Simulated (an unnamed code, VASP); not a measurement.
# Al36CuN36 (start site: Cu_i (void)): VASP beside the unnamed code

Wanted: the spread between two codes on one cell, functional and k mesh. Of the first pair: The structure shown is the start of the unnamed-code relaxation below; VASP solves that cell, so the two are compared at the walk's first step.

Method: plane waves, with VASP 6.6.1 beside it; r2SCAN, in the unnamed code.

## (1) Set-up

The cell holds 73 atoms: 36 Al, 36 N and 1 Cu. Its edges and angles: a = 9.320 Å, b = 9.320 Å, c = 9.956 Å, α = 90.0°, β = 90.0°, γ = 120.0°. It derives from AlN (AlN (P6_3mc)). Nearest the centre at fractional (0.667, 0.667, 0.345): Cu73 at 0.05 Å, Al17 at 1.98 Å, N57 at 2.01 Å, Al21 at 2.03 Å, N69 at 2.04 Å, N53 at 2.06 Å, Al33 at 2.08 Å, Al18 at 2.32 Å. The cell carries charge +1.

Structure file:

```xyz
73
Lattice="9.3196 0.0000 0.0000 -4.6598 8.0710 0.0000 0.0000 0.0000 9.9565" Properties=species:S:1:pos:R:3 pbc="T T T"
Al    1.5208    0.9348    2.4836
Al   -0.0273    1.7844    5.0151
Al    1.5276    0.9051    7.4213
Al   -0.0360    1.7751    0.0254
Al    0.0365    3.5568    2.4694
Al   -1.5566    4.5308    4.9913
Al    0.0287    3.5637    7.4969
Al   -1.5262    4.5158    0.0234
Al   -1.5108    6.2664    2.4612
Al   -3.1412    7.2036    4.9952
Al   -1.5246    6.3162    7.4503
Al   -3.1064    7.1658    0.0453
Al    4.6850    0.8795    2.4456
Al    3.0889    1.8313    5.0019
Al    4.6620    0.8830    7.5114
Al    3.1308    1.8232    9.9204
Al    3.1059    3.6224    2.5206
Al    1.5983    4.4772    4.9537
Al    3.1552    3.5767    7.4681
Al    1.5617    4.4416    0.0213
Al    1.5698    6.2667    2.4392
Al    0.0321    7.1454    4.9490
Al    1.5426    6.2998    7.4200
Al   -0.0314    7.1962    9.9205
Al    7.7568    0.8819    2.4384
Al    6.2338    1.8101    5.0166
Al    7.8072    0.8680    7.4656
Al    6.2555    1.7715    9.9381
Al    6.2498    3.5608    2.5066
Al    4.6602    4.4466    4.9409
Al    6.1844    3.5675    7.4274
Al    4.6711    4.5320    0.0037
Al    4.6909    6.3106    2.4643
Al    3.0648    7.2017    4.9748
Al    4.6363    6.3116    7.4912
Al    3.1182    7.2180    0.0171
N     1.5539    0.8468    4.3856
N    -0.0110    1.8383    1.8763
N     1.5115    0.9191    9.3790
N    -0.0156    1.7889    6.8267
N     0.0078    3.5448    4.4103
N    -1.5740    4.5209    1.8692
N    -0.0195    3.6331    9.3641
N    -1.5377    4.4458    6.9024
N    -1.5455    6.2283    4.3800
N    -3.1311    7.2172    1.8890
N    -1.5963    6.2556    9.3499
N    -3.0852    7.1820    6.8294
N     4.6567    0.8583    4.3530
N     3.1247    1.8400    1.8984
N     4.7070    0.8848    9.3516
N     3.0683    1.8258    6.8757
N     3.0737    3.5494    4.3861
N     1.5039    4.4856    1.9037
N     3.0856    3.6159    9.3280
N     1.5751    4.5028    6.8331
N     1.5373    6.2438    4.3514
N     0.0228    7.1321    1.9101
N     1.5981    6.2557    9.3593
N     0.0053    7.1322    6.8473
N     7.7410    0.8724    4.4204
N     6.2446    1.7789    1.9316
N     7.8049    0.8675    9.3506
N     6.2512    1.8081    6.9028
N     6.2444    3.5579    4.3590
N     4.7004    4.5128    1.8996
N     6.2198    3.6366    9.3651
N     4.6916    4.4845    6.9125
N     4.6632    6.2540    4.4289
N     3.0979    7.1250    1.8964
N     4.6134    6.2930    9.3528
N     3.0674    7.1861    6.8452
Cu    3.0931    5.3569    3.4769
```

## (2) the unnamed code: relaxation, r2SCAN

The unnamed code runs on its PAW soft_1 files.

The two programs are compared at the cell with which this relaxation starts, whose forces are those of its first step.

Contents of input.yaml:

```yaml
crystal:
  lattice:
    - [3.10652185, 3.0e-08, 0.0]
    - [-1.55326095, 2.69032682, 0.0]
    - [0.0, 0.0, 4.97823886]
  atoms:
    - { symbol: Al, position: [0.66666667, 0.33333333, 0.49920333] }
    - { symbol: Al, position: [0.33333333, 0.66666667, 0.99920333] }
    - { symbol: "N", position: [0.66666667, 0.33333333, 0.88079667] }
    - { symbol: "N", position: [0.33333333, 0.66666667, 0.38079667] }
  supercell: [3, 3, 2]
  defects:
    - { interstitial: { symbol: Cu, position: [0.666667, 0.666667, 0.345] } }
total_charge: 1
basis:
  ecutwfc: 500
  xc_grid: 2
hamiltonian:
  xc: r2scan
  pseudopotentials: { kind: paw, paw: { folder: soft_1 } }
kpoints:
  mp_grid: { grid: [1, 1, 1], shift: [0.25, 0.25, 0.25] }
scf:
  occupations: { method: fixed }
  max_iter: 60
output:
  forces: true
  charged_corrections: { epsilon: [4.49, 4.49, 4.72], static_epsilon: [8.15, 8.15, 9.65] }
relax:
  f_tol: 0.02
  max_steps: 80
  random_displacement: { amplitude: 0.05, seed: 4347 }
checkpoint:
  write: "../qp1.relax.run"
  compress: false
  write_wavefunctions: true
  write_every: 100000
```

On the command line:

```console
dft run input.yaml --threads 4 --pin off --max-ram 7536MiB --backend cpu --events-out ev --progress --plain --runs-dir out
```

Numbers of over 12 decimals in the logs are rounded to 6 here.

Log:

```text
Engine: dft, aarch64-unknown-linux-gnu
Pseudopotentials: kind: paw
Pseudopotential: Al, paw, valence charge 3, recommended cutoff 500 eV (meta_gga), soft_1/Al.paw
Pseudopotential: N, paw, valence charge 5, recommended cutoff 500 eV (meta_gga), soft_1/N.paw
Pseudopotential: Cu, paw, valence charge 19, recommended cutoff 500 eV (meta_gga), soft_1/Cu.paw
Functional definition: r2SCAN
  parameter k0 = 0.174
  parameter k1 = 0.065
  parameter a1 = 4.9479
  exchange = r2scan_x(k0 = k0, k1 = k1, a1 = a1)
  correlation = r2scan_c
Crystal: 73 atoms, lattice volume = 748.907 Å³
Basis set: ecut = 500 eV, 18913 PW (Γ), exchange–correlation on 144×144×150 points (8 copies of the dense FFT grid, shifted against one another)
Bands: 226, of which v1, the nominal top of the filled ones, is band 153 counted from 1 (152 counted from 0)
Symmetry: 1 space group operations
k-points: 1
Non-local potential: Al, projectors of the file, l = 0: 2, l = 1: 2, l = 2: 1
Non-local potential: N, projectors of the file, l = 0: 2, l = 1: 2, l = 2: 1
Non-local potential: Cu, projectors of the file, l = 0: 3, l = 1: 2, l = 2: 3, l = 3: 1
PAW form: soft (Blöchl's): semilocal exchange-correlation on the pseudo side does not see the compensation charge
PAW frozen core: Al, regenerated for the run's functional (the file was generated under x = pbe(κ = 0.804, μ = 0.219515), c = pbe(β = 0.066725))
PAW frozen core: N, regenerated for the run's functional (the file was generated under x = pbe(κ = 0.804, μ = 0.219515), c = pbe(β = 0.066725))
PAW frozen core: Cu, regenerated for the run's functional (the file was generated under x = pbe(κ = 0.804, μ = 0.219515), c = pbe(β = 0.066725))
PAW one-centre angular grid: Al, 302 points (default); XC on 160 Gauss nodes
PAW one-centre angular grid: N, 302 points (default); XC on 160 Gauss nodes
PAW one-centre angular grid: Cu, 590 points (default); XC on 160 Gauss nodes
Initial density: superposition of atomic densities (chi_scale 0.1, normalization cell, long waves kept (reshape's long-wave potential 0.41 eV rms))
Initial wavefunctions: pseudopotential atomic-orbital guess
Functional: x = r2scan, c = r2scan; τ floored in thin density (d = 2e-4 eV/Å³)
SCF iter   1: F=—  HF=-40098.944786 eV  |F-HF|=—  |Δ(HF+E_count)|=         —  Δρ=1.42e-1  dr2=1.79e2  dr2_τ=1.92e1  ethr=3.10e-3  ⟨swp⟩=5.0  Hψ=727  notcnv=0  defer=71
preconditioner: auto → Resta (q_TF=auto, 2.350 Å⁻¹)  ε∞=3.3  [insulator: Δε(μ)=3.639 eV  Ē_g=15.325 eV  n_scr=162 (ndim 8)  ℏωp=23.4 eV  f_vac=0.000  ε∞_Penn≈3.3]
SCF iter   2: F=—  HF=-40054.675722 eV  |F-HF|=—  |Δ(HF+E_count)|=    4.43e1  Δρ=4.87e-2  dr2=1.33e1  dr2_τ=3.64e0  ethr=3.10e-3  ⟨swp⟩=4.0  Hψ=466  notcnv=0  defer=70
SCF iter   3: F=—  HF=-40058.326829 eV  |F-HF|=—  |Δ(HF+E_count)|=    3.65e0  Δρ=3.19e-2  dr2=5.20e0  dr2_τ=2.30e-1  ethr=3.10e-3  ⟨swp⟩=2.0  Hψ=391  notcnv=0  defer=69
SCF iter   4: F=—  HF=-40058.474037 eV  |F-HF|=—  |Δ(HF+E_count)|=   1.47e-1  Δρ=2.58e-2  dr2=2.82e0  dr2_τ=8.89e-2  ethr=1.70e-3  ⟨swp⟩=4.0  Hψ=334  notcnv=0  defer=69
SCF iter   5: F=—  HF=-40058.080169 eV  |F-HF|=—  |Δ(HF+E_count)|=   3.94e-1  Δρ=3.97e-3  dr2=6.88e-2  dr2_τ=5.89e-3  ethr=9.21e-4  ⟨swp⟩=2.0  Hψ=390  notcnv=0  defer=70
SCF iter   6: F=—  HF=-40058.093613 eV  |F-HF|=—  |Δ(HF+E_count)|=   1.34e-2  Δρ=1.42e-3  dr2=1.13e-2  dr2_τ=8.20e-4  ethr=2.25e-5  ⟨swp⟩=3.0  Hψ=389  notcnv=0  defer=71
SCF iter   7: F=—  HF=-40058.093055 eV  |F-HF|=—  |Δ(HF+E_count)|=   5.58e-4  Δρ=3.39e-4  dr2=7.19e-4  dr2_τ=5.56e-5  ethr=3.70e-6  ⟨swp⟩=3.0  Hψ=274  notcnv=0  defer=71
SCF iter   8: F=—  HF=-40058.092840 eV  |F-HF|=—  |Δ(HF+E_count)|=   2.15e-4  Δρ=2.16e-4  dr2=2.55e-4  dr2_τ=8.10e-6  ethr=2.35e-7  ⟨swp⟩=2.0  Hψ=311  notcnv=0  defer=71
SCF iter   9: F=—  HF=-40058.092813 eV  |F-HF|=—  |Δ(HF+E_count)|=   2.74e-5  Δρ=6.01e-5  dr2=2.80e-5  dr2_τ=2.69e-6  ethr=8.34e-8  ⟨swp⟩=2.0  Hψ=270  notcnv=0  defer=71
SCF iter  10: F=-40058.092803 eV  HF=-40058.092807 eV  |F-HF|=4.31e-6  |Δ(HF+E_count)|=   6.16e-6  Δρ=2.55e-5  dr2=4.17e-6  dr2_τ=6.45e-7  ethr=3.27e-9  ⟨swp⟩=4.0  Hψ=543  notcnv=0
SCF 1 converged in 10 iterations: F = -40058.092803 eV  dr2 = 4.17e-6
  greatest PAW one-centre occupation: 1.002 electrons in one spin orbital (limit 2), on the Cu atom at site 72 (counted from 0), in its partial waves of l = 0
relax step   1: F+E_penalty+E_count = -40058.09280252 eV  Δ(F+E_penalty+E_count) = +0.000e0 eV  max|allowed force component| = 5.501e0 eV/Å  Δτ_max = 0.0000 Å  (10 SCF iters, dr2 threshold 1.00e-5 eV, accepted)
Initial density: handed on by an earlier stage of this run
Initial wavefunctions: those handed on with the density
iter 1 solved again at ethr=1.79e-4 eV; its pass at ethr=3.10e-3 eV (dr2=5.46e-1 eV) is discarded
[...]
F (periodic)     = -40062.120813  (uncorrected; the corrections below are reported, never added to it)
  E_corr1          = +0.262777  (monopole, q²α_M/2ε̄L, of the cell on which ε is isotropic)
  F Makov-Payne    = -40061.858035  (F + E_corr1; no measured alignment; for a localised charge, not one spread in a band: unchecked)
  no potential alignment in this run, which stands beside a crystal: run the host's input off dft write-host-input, and read the two finished runs by dft place-levels (neither reads a slab, a wire or a sheet, whose cell leaves a vacuum)
--- Band table (eV) ---
  k-point 0: bands = [... 149 lower, 7.0599, 7.1236, 7.6352, 7.7348, 12.5340, 13.0927, 13.1601, 13.2661, ... 69 higher]
--- Relaxed structure (6 steps of the walk, 6 accepted, 0 SCFs on fresh bases) ---
  F+E_penalty+E_count = -40062.12081261 eV   max|allowed force component| = 6.409e-3 eV/Å
  atoms:
    - { symbol: Al, position: [0.222489, 0.111103, 0.248794] }
    - { symbol: Al, position: [0.111582, 0.222015, 0.499411] }
    - { symbol: N, position: [0.222408, 0.111179, 0.439377] }
    - { symbol: N, position: [0.111785, 0.221809, 0.190194] }
    - { symbol: Al, position: [0.222290, 0.111301, 0.748820] }
    - { symbol: Al, position: [0.111521, 0.222087, 0.999704] }
    - { symbol: N, position: [0.221983, 0.111624, 0.938510] }
    - { symbol: N, position: [0.111424, 0.222151, 0.689625] }
    - { symbol: Al, position: [0.221649, 0.443989, 0.248657] }
    - { symbol: Al, position: [0.111499, 0.555843, 0.499401] }
    - { symbol: N, position: [0.219259, 0.443034, 0.439376] }
    - { symbol: N, position: [0.111753, 0.555810, 0.190206] }
    - { symbol: Al, position: [0.220206, 0.443234, 0.751588] }
    - { symbol: Al, position: [0.111503, 0.555810, 0.999703] }
    - { symbol: N, position: [0.221415, 0.444123, 0.940789] }
    - { symbol: N, position: [0.111382, 0.555028, 0.689620] }
    - { symbol: Al, position: [0.222494, 0.777677, 0.248776] }
    - { symbol: Al, position: [0.114849, 0.890544, 0.500114] }
    - { symbol: N, position: [0.222436, 0.777946, 0.439344] }
    - { symbol: N, position: [0.116679, 0.891292, 0.186519] }
    - { symbol: Al, position: [0.222314, 0.777224, 0.748812] }
    - { symbol: Al, position: [0.113485, 0.889928, 0.996241] }
    - { symbol: N, position: [0.222000, 0.777186, 0.938505] }
    - { symbol: N, position: [0.111771, 0.888757, 0.689868] }
    - { symbol: Al, position: [0.555905, 0.111094, 0.248783] }
    - { symbol: Al, position: [0.443043, 0.218757, 0.500130] }
    - { symbol: N, position: [0.555639, 0.111180, 0.439350] }
    - { symbol: N, position: [0.442291, 0.216922, 0.186531] }
    - { symbol: Al, position: [0.556361, 0.111272, 0.748806] }
    - { symbol: Al, position: [0.443687, 0.220126, 0.996246] }
    - { symbol: N, position: [0.556423, 0.111613, 0.938500] }
    - { symbol: N, position: [0.444821, 0.221822, 0.689879] }
    - { symbol: Al, position: [0.550579, 0.434053, 0.239395] }
    - { symbol: Al, position: [0.431210, 0.548638, 0.507646] }
    - { symbol: N, position: [0.551896, 0.437965, 0.440511] }
    - { symbol: N, position: [0.444039, 0.554903, 0.188391] }
    - { symbol: Al, position: [0.555146, 0.443029, 0.750768] }
    - { symbol: Al, position: [0.443939, 0.555158, 0.997374] }
    - { symbol: N, position: [0.555360, 0.443977, 0.940751] }
    - { symbol: N, position: [0.443690, 0.554716, 0.693580] }
    - { symbol: Al, position: [0.550746, 0.782863, 0.239396] }
    - { symbol: Al, position: [0.443150, 0.890434, 0.500035] }
    - { symbol: N, position: [0.552629, 0.781041, 0.440619] }
    - { symbol: N, position: [0.442377, 0.891190, 0.186570] }
    - { symbol: Al, position: [0.555210, 0.778401, 0.750710] }
    - { symbol: Al, position: [0.443704, 0.889912, 0.996272] }
    - { symbol: N, position: [0.555383, 0.778230, 0.940739] }
    - { symbol: N, position: [0.444827, 0.888728, 0.689797] }
[...]
- { symbol: Al, position: [0.889554, 0.444028, 0.248635] }
    - { symbol: Al, position: [0.784629, 0.548934, 0.507625] }
    - { symbol: N, position: [0.890423, 0.443187, 0.439363] }
    - { symbol: N, position: [0.778609, 0.554968, 0.188364] }
    - { symbol: Al, position: [0.890292, 0.443272, 0.751567] }
    - { symbol: Al, position: [0.778430, 0.555187, 0.997409] }
    - { symbol: N, position: [0.889454, 0.444168, 0.940750] }
    - { symbol: N, position: [0.778762, 0.554792, 0.693544] }
    - { symbol: Al, position: [0.899585, 0.783029, 0.239376] }
    - { symbol: Al, position: [0.784974, 0.902448, 0.507656] }
    - { symbol: N, position: [0.895657, 0.781727, 0.440495] }
    - { symbol: N, position: [0.778680, 0.889517, 0.188395] }
    - { symbol: Al, position: [0.890564, 0.778448, 0.750754] }
    - { symbol: Al, position: [0.778459, 0.889667, 0.997363] }
    - { symbol: N, position: [0.889645, 0.778253, 0.940745] }
    - { symbol: N, position: [0.778872, 0.889900, 0.693596] }
    - { symbol: Cu, position: [0.666997, 0.666658, 0.377683] }
```

Wall time 1.7 min (4 threads of Arm Neoverse V1, shared host); peak memory 1.7 GiB.

## (3) VASP: single point, r2SCAN, start cell, pair 1

The same cell, functional and mesh now go to VASP, with its own data sets.

Lines of VASP's logs that name or quote its potential files are left out.

Contents of INCAR:

```
SYSTEM = Al36CuN36
PREC = Accurate
ENCUT = 580
EDIFF = 1E-06
NELM = 120
ISMEAR = 0
SIGMA = 0.01
LREAL = Auto
ALGO = Normal
METAGGA = R2SCAN
LASPH = .TRUE.
NELECT = 298
NBANDS = 200
LORBIT = 11
LWAVE = .FALSE.
LCHARG = .FALSE.
ISIF = 2
ISYM = 0
GGA_COMPAT = .FALSE.
EFERMI = MIDGAP
LMIXTAU = .TRUE.
NCORE = 2
```

Contents of POSCAR:

```
Al36CuN36
1.0
    9.3195655359      0.0000000860      0.0000000000
   -4.6597828424      8.0709804634      0.0000000000
    0.0000000000      0.0000000000      9.9564777190
Al N Cu
36 36 1
Direct
    0.2210971869      0.1158218614      0.2494472513
    0.1076127377      0.2210909813      0.5037055414
    0.2199813618      0.1121392853      0.7453738370
    0.1061050584      0.2199330055      0.0025532404
    0.2242573541      0.4406853662      0.2480183324
    0.1136550481      0.5613636423      0.5013158409
    0.2238530086      0.4415394136      0.7529696959
    0.1159913172      0.5595047604      0.0023536718
    0.2261029885      0.7764165716      0.2471991672
    0.1092124742      0.8925258862      0.5017042313
    0.2277055555      0.7825847193      0.7482883215
    0.1105970388      0.8878414491      0.0045512361
    0.5571903030      0.1089706456      0.2456270248
    0.4448896246      0.2269000613      0.5023761556
    0.5549448138      0.1094103692      0.7544253311
    0.4488883727      0.2258902707      0.9963752524
    0.5576752107      0.4488186991      0.2531571979
    0.4488656157      0.5547223143      0.4975383002
    0.5601301443      0.4431497472      0.7500770062
    0.4427299420      0.5503144236      0.0021411469
    0.5566657315      0.7764528709      0.2449851312
    0.4461036713      0.8853170930      0.4970645382
    0.5557965453      0.7805536119      0.7452423648
    0.4424328189      0.8916142214      0.9963825843
    0.8869452690      0.1092702340      0.2449032749
    0.7810317490      0.2242667965      0.5038571010
    0.8914915925      0.1075495012      0.7498215946
    0.7809689426      0.2194864603      0.9981558017
    0.8912064395      0.4411911216      0.2517542921
    0.7755126041      0.5509388795      0.4962532072
    0.8845987323      0.4420169198      0.7459885122
    0.7819733795      0.5615150419      0.0003671259
    0.8942797009      0.7818830626      0.2475086139
    0.7750014821      0.8922965389      0.4996525017
    0.8884838302      0.7820176188      0.7523981082
    0.7817437874      0.8943185980      0.0017169004
    0.2191948261      0.1049172384      0.4404736418
    0.1127000012      0.2277642721      0.1884458594
    0.2191238452      0.1138825680      0.9419965840
    0.1091455382      0.2216476671      0.6856513109
    0.2204310024      0.4391981863      0.4429530326
    0.1111719100      0.5601370256      0.1877394851
    0.2229786966      0.4501464224      0.9405044901
    0.1104245018      0.5508392705      0.6932539995
    0.2200066083      0.7716870347      0.4399098882
    0.1111407329      0.8942198563      0.1897222144
    0.2162544771      0.7750777009      0.9390769772
    0.1138843236      0.8898574371      0.6859248012
    0.5528380636      0.1063437034      0.4372067234
    0.4492768673      0.2279832010      0.1906668255
    0.5598742007      0.1096262041      0.9392460129
    0.4423435362      0.2262153861      0.6905761449
    0.5496965764      0.4397774185      0.4405286813
    0.4392564625      0.5557656821      0.1912003475
    0.5550918325      0.4480154510      0.9368759980
    0.4479529557      0.5578961542      0.6862960168
    0.5517587107      0.7736099698      0.4370466266
    0.4442778488      0.8836698334      0.1918443504
    0.5590234153      0.7750842640      0.9400215884
    0.4424140251      0.8836842059      0.6877278485
    0.8846649456      0.1080854957      0.4439709629
    0.7802530605      0.2204071663      0.1940077661
    0.8912165979      0.1074873031      0.9391430648
    0.7827710709      0.2240308895      0.6933002006
    0.8904432577      0.4408274731      0.4378071365
    0.7839258066      0.5591399896      0.1907901623
    0.8926803009      0.4505773418      0.9406052285
    0.7812267779      0.5556355827      0.6942755455
    0.8878063334      0.7748743727      0.4448210627
    0.7738028603      0.8827871615      0.1904735845
    0.8848765025      0.7797098447      0.9393729654
    0.7743102818      0.8903572454      0.6875114065
    0.6637557580      0.6637181154      0.3492068278
```

Contents of KPOINTS:

```
Points of the shifted mesh
1
Reciprocal
 0.2500000000  0.2500000000  0.2500000000 1
```

Potentials, in the order of the species: Al, N and Cu (PBE family, release 64).

On the command line:

```console
mpirun -np 8 vasp_std
```

Log:

```text
[banner, memory and clock lines left out]
running    8 mpi-ranks, on    1 nodes
[...]
|                                                                             |
|               ----> ADVICE to this user running VASP <----                  |
|                                                                             |
|     You enforced a specific xc type in the INCAR file but a different       |
|     [... a line on the potential file left out ...]
|     I HOPE YOU KNOW WHAT YOU ARE DOING!                                     |
|                                                                             |

 LDA part: xc-table for (None), standard interpolation
 POSCAR, INCAR and KPOINTS ok, starting setup
[...]
entering main loop
       N       E                     dE             d eps       ncg     rms          rms(c)
DAV:   1     0.177754487945E+04    0.17775E+04   -0.14682E+05   400   0.156E+03
DAV:   2    -0.570730246395E+03   -0.23483E+04   -0.22005E+04   488   0.353E+02
DAV:   3    -0.844981688897E+03   -0.27425E+03   -0.26877E+03   488   0.136E+02
DAV:   4    -0.859498188307E+03   -0.14516E+02   -0.14454E+02   592   0.367E+01
DAV:   5    -0.859703837857E+03   -0.20565E+00   -0.20538E+00   488   0.377E+00BRMIX: very serious problems
 the old and the new charge density differ
 old charge density:   299.00000 new  298.00000
    0.539E+01
DAV:   6    -0.730599574244E+03    0.12910E+03   -0.31379E+02   600   0.564E+01    0.243E+01
DAV:   7    -0.703031910717E+03    0.27568E+02   -0.31560E+01   608   0.590E+01    0.142E+01
DAV:   8    -0.717300288397E+03   -0.14268E+02   -0.85771E+00   600   0.349E+01    0.773E+00
DAV:   9    -0.700259883790E+03    0.17040E+02   -0.47876E+00   600   0.191E+01    0.150E+00
[...]
DAV:  22    -0.703217451353E+03   -0.23298E-04   -0.88227E-06   432   0.129E-02    0.435E-03
DAV:  23    -0.703217450313E+03    0.10402E-05   -0.25985E-07   296   0.384E-03    0.370E-03
DAV:  24    -0.703217450460E+03   -0.14710E-06   -0.30167E-07   248   0.457E-03
   1 F= -.70321745E+03 E0= -.70321745E+03  d E =0.000000E+00
```

OUTCAR, selected parts (step 3):

```text
  FREE ENERGIE OF THE ION-ELECTRON SYSTEM (eV)
  ---------------------------------------------------
  free  energy   TOTEN  =      -703.2174504599 eV

  energy  without entropy=     -703.2174504599  energy(sigma->0) =     -703.21745046
```

This run has no spin polarisation, so a moment on Cu, if there is one, isn't seen. The cell is charged against a uniform background. The PAW data sets were made with PBE, which is usual practice but a small mismatch for other functionals.

(Continued in part 2 of 2.)

[Lines on the potential files, build, host, timing and source positions are cut from VASP's logs without a mark.]

[Logs are printed without paths, hosts, clocks, repeated set-up lines and the standing remarks that a program may print on its own settings, such as how far it seeks lower states.]

[Hosts, paths, dates, database ids (printed as entryN), source tags and the programs' standing remarks are cut or masked in the printed files.]

[VASP runs that did not converge can be left out without a line of their own.]
